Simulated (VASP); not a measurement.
# TaTi (Cmmm) in VASP: notebook, part 2 of 2

VASP 6.6.1.

## 3. Single point, PBEsol

The input, INCAR:

```
SYSTEM = TaTi
PREC = Accurate ; ENCUT = 520
EDIFF = 1E-6 ; ISMEAR = -1
SIGMA = 0.1 ; LREAL = .FALSE.
LASPH = .TRUE. ; NELM = 80
ALGO = Normal ; ISIF = 2
LWAVE = .FALSE. ; LCHARG = .FALSE.
GGA = PS ; NBANDS = 18
```

The input, KPOINTS:

```
regular mesh
0
G
  4 4 2
  0 0 0
```

The input, POSCAR:

```
TaTi
1.0
    1.6328800000     -2.2974900000      0.0000000000
    1.6328800000      2.2974900000      0.0000000000
    0.0000000000      0.0000000000      4.6841300000
Ti Ta
1 1
Direct
    0.5000000000      0.5000000000      0.5000000000
    0.0000000000      0.0000000000      0.0000000000
```

Potentials or basis: VASP PAW PBE potentials, release 64 (Ti_sv, Ta_pv).

Launch:

```console
> cat potpaw_PBE.64/Ti_sv/POTCAR potpaw_PBE.64/Ta_pv/POTCAR > POTCAR
> mpirun -np 1 vasp_std > vasp.out
```

Wall time 14 s (1 thread of AMD EPYC 7R43 (Zen 3), shared host); peak memory 0.12 GiB.

Results (log left out):

```
Free energy            : -20.9047 eV
Pressure               : -4.2 GPa
Band gap on the k mesh : none (metal or under the smearing width)
```

Stress tensor (GPa, compression positive):
```
-4.85  0.00  0.00
 0.00 -4.79  0.00
 0.00  0.00 -2.88
```

Levels at points of the mesh, in eV from the Fermi level:
| k point | band 9 | band 10 | band 11 | band 12 | band 13 | band 14 |
| --- | --- | --- | --- | --- | --- | --- |
| (0.00, 0.00, 0.00) | -3.36 | -1.01 | 0.84 | 0.91 | 1.08 | 1.32 |
| (0.50, 0.00, 0.00) | -1.57 | -1.55 | -0.64 | -0.49 | 0.15 | 2.60 |
| (0.50, 0.50, 0.00) | -2.92 | -2.58 | -0.78 | 1.59 | 3.06 | 3.68 |
| (0.00, 0.00, 0.50) | -3.94 | -0.55 | -0.12 | 0.22 | 0.44 | 2.44 |
| (0.50, 0.00, 0.50) | -3.31 | -1.13 | -0.56 | 1.28 | 1.72 | 2.83 |
| (0.50, 0.50, 0.50) | -1.94 | -1.50 | -0.84 | 1.25 | 1.27 | 1.79 |

Caveat: the k mesh is coarse (spacing up to 0.67 Å⁻¹), so the values aren't converged; the PAW data sets were made with another functional, which shifts forces and pressure a little. Spin-orbit coupling is left out, which matters for the levels of Ta.

## 4. Single point, PBEsol

The input, INCAR:

```
SYSTEM = TaTi
ALGO     = Normal         ! electronic algorithm
EDIFF    = 1E-6           ! SCF threshold, eV
ENCUT    = 520            ! plane-wave cutoff, eV
GGA      = PS             ! functional
ISIF     = 2              ! what is computed and relaxed
ISMEAR   = -1             ! smearing method
LASPH    = .TRUE.         ! aspherical terms in the spheres
LCHARG   = .FALSE.        ! write CHGCAR
LREAL    = .FALSE.        ! projectors in reciprocal space
LWAVE    = .FALSE.        ! write WAVECAR
NBANDS   = 18             ! bands
NELM     = 60             ! most SCF steps
PREC     = Accurate       ! precision mode
SIGMA    = 0.1            ! smearing width, eV
```

The input, KPOINTS:

```
k-points
0
G
  5 5 3
  0 0 0
```

POSCAR is that of step 3.

Potentials or basis: VASP PAW PBE potentials, release 64 (Ti_sv, Ta_pv).

Launch:

```console
> cat potpaw_PBE.64/Ti_sv/POTCAR potpaw_PBE.64/Ta_pv/POTCAR > POTCAR
> mpirun -np 1 vasp_std > vasp.out
```

OUTCAR:

```text
SYSTEM = TaTi
   EDIFF = 1E-6
   ENCUT = 520
   GGA = PS
   ISIF = 2
   ISMEAR = -1
   LASPH = .TRUE.
   LREAL = .FALSE.
   NELM = 60
   PREC = Accurate

 ion  position               nearest neighbor table
   1  0.500  0.500  0.500-   2 2.86   2 2.86   2 2.86   2 2.86
   2  0.000  0.000  0.000-   1 2.86   1 2.86   1 2.86   1 2.86

  LATTYP: Found a base centered orthorhombic cell.
 ALAT       =     3.2657600000
 B/A-ratio  =     1.4070170496
 C/A-ratio  =     1.4343154427

  Lattice vectors:
[... 557 lines left out ...]

------------------------ aborting loop because EDIFF is reached ----------------------------------------

  FORCE on cell =-STRESS in cart. coord.  units (eV):
  Direction    XX          YY          ZZ          XY          YZ          ZX
  --------------------------------------------------------------------------------------
  -------------------------------------------------------------------------------------
  Total       -1.5809801     -0.4494904     -0.8791705      0.0000000      0.0000000      0.0000000
  in kB      -72.0725924    -20.4910501    -40.0789963      0.0000000      0.0000000      0.0000000
  external PRESSURE =     -44.2142129 kB  Pullay stress =       0.0000000 kB

 VOLUME and BASIS-vectors are now :
 -----------------------------------------------------------------------------
  energy-cutoff  :      520.00
  volume of cell :       35.15
      direct lattice vectors                 reciprocal lattice vectors
     1.632880000 -2.297490000  0.000000000     0.306207437 -0.217628804  0.000000000
     1.632880000  2.297490000  0.000000000     0.306207437  0.217628804  0.000000000
     0.000000000  0.000000000  4.684130000     0.000000000  0.000000000  0.213486816

 POSITION                                       TOTAL-FORCE (eV/Angst)
 -----------------------------------------------------------------------------------
      1.63288      0.00000      2.34206        -0.000000      0.000000      0.000000
      0.00000      0.00000      0.00000         0.000000      0.000000      0.000000
 -----------------------------------------------------------------------------------
    total drift:                                0.000000      0.000000     -0.000000

  FREE ENERGIE OF THE ION-ELECTRON SYSTEM (eV)
  ---------------------------------------------------
  free  energy   TOTEN  =       -20.8584745950 eV

  energy  without entropy=      -20.7571326747  energy(sigma->0) =      -20.80780363
```

OSZICAR:

```text
N       E                     dE             d eps       ncg     rms          rms(c)
DAV:   1     0.219060967061E+03    0.21906E+03   -0.12546E+04   648   0.144E+03
DAV:   2    -0.608650300520E+01   -0.22515E+03   -0.22138E+03   674   0.408E+02
DAV:   3    -0.222816975341E+02   -0.16195E+02   -0.15951E+02  1142   0.926E+01
DAV:   4    -0.228933968104E+02   -0.61170E+00   -0.61019E+00   782   0.151E+01
DAV:   5    -0.229143519426E+02   -0.20955E-01   -0.20951E-01   938   0.214E+00    0.165E+01
DAV:   6    -0.229086627907E+02    0.56892E-02   -0.35396E+01   860   0.339E+01    0.110E+01
DAV:   7    -0.211601735242E+02    0.17485E+01   -0.27027E+01   926   0.239E+01    0.646E+00
DAV:   8    -0.208572628743E+02    0.30291E+00   -0.19136E+00   784   0.102E+01    0.108E+00
DAV:   9    -0.208571885863E+02    0.74288E-04   -0.70166E-02   778   0.259E+00    0.374E-01
DAV:  10    -0.208582980199E+02   -0.11094E-02   -0.41337E-03   896   0.509E-01    0.211E-01
DAV:  11    -0.208584880811E+02   -0.19006E-03   -0.11038E-03   708   0.223E-01    0.660E-02
DAV:  12    -0.208584750606E+02    0.13020E-04   -0.12215E-04   876   0.789E-02    0.232E-02
DAV:  13    -0.208584767833E+02   -0.17227E-05   -0.11254E-05   720   0.314E-02    0.945E-03
DAV:  14    -0.208584744939E+02    0.22894E-05   -0.31575E-06   514   0.127E-02    0.347E-03
DAV:  15    -0.208584745950E+02   -0.10103E-06   -0.53132E-07   354   0.639E-03
   1 F= -.20858475E+02 E0= -.20807804E+02  d E =-.101342E+00
```

Run time: 17 s. Hardware: 1 thread of AMD EPYC 7R43 (Zen 3), shared host; peak memory 0.13 GiB.

What came out:

- Free energy: -20.8585 eV
- Pressure: -4.4 GPa
- Band gap on the k mesh: none (metal or under the smearing width)

Caveat: the k mesh is coarse (spacing up to 0.47 Å⁻¹), so the values aren't converged; the PAW data sets were made with another functional, which shifts forces and pressure a little. The run has no spin-orbit coupling, so splittings on Ta are missing.

## 5. The runs side by side

```csv
k mesh,gap on the mesh (eV),pressure (GPa)
3 × 3 × 2,none,-8.5
4 × 4 × 2,none,-4.2
5 × 5 × 3,none,-4.4
```

Alike in all rows: task single point; level PBEsol; potentials or basis VASP PAW PBE potentials, release 64 (Ti_sv, Ta_pv); no spin polarisation; cell as given; cutoff (eV) 520; smearing fermi-dirac 0.1 eV; the mesh is coarse, so values aren't converged.

Caveats: all runs use coarse meshes; the PAW data sets were made with another functional, which shifts forces and pressure a little.

Absolute energies hang on the potentials; compare differences alone.
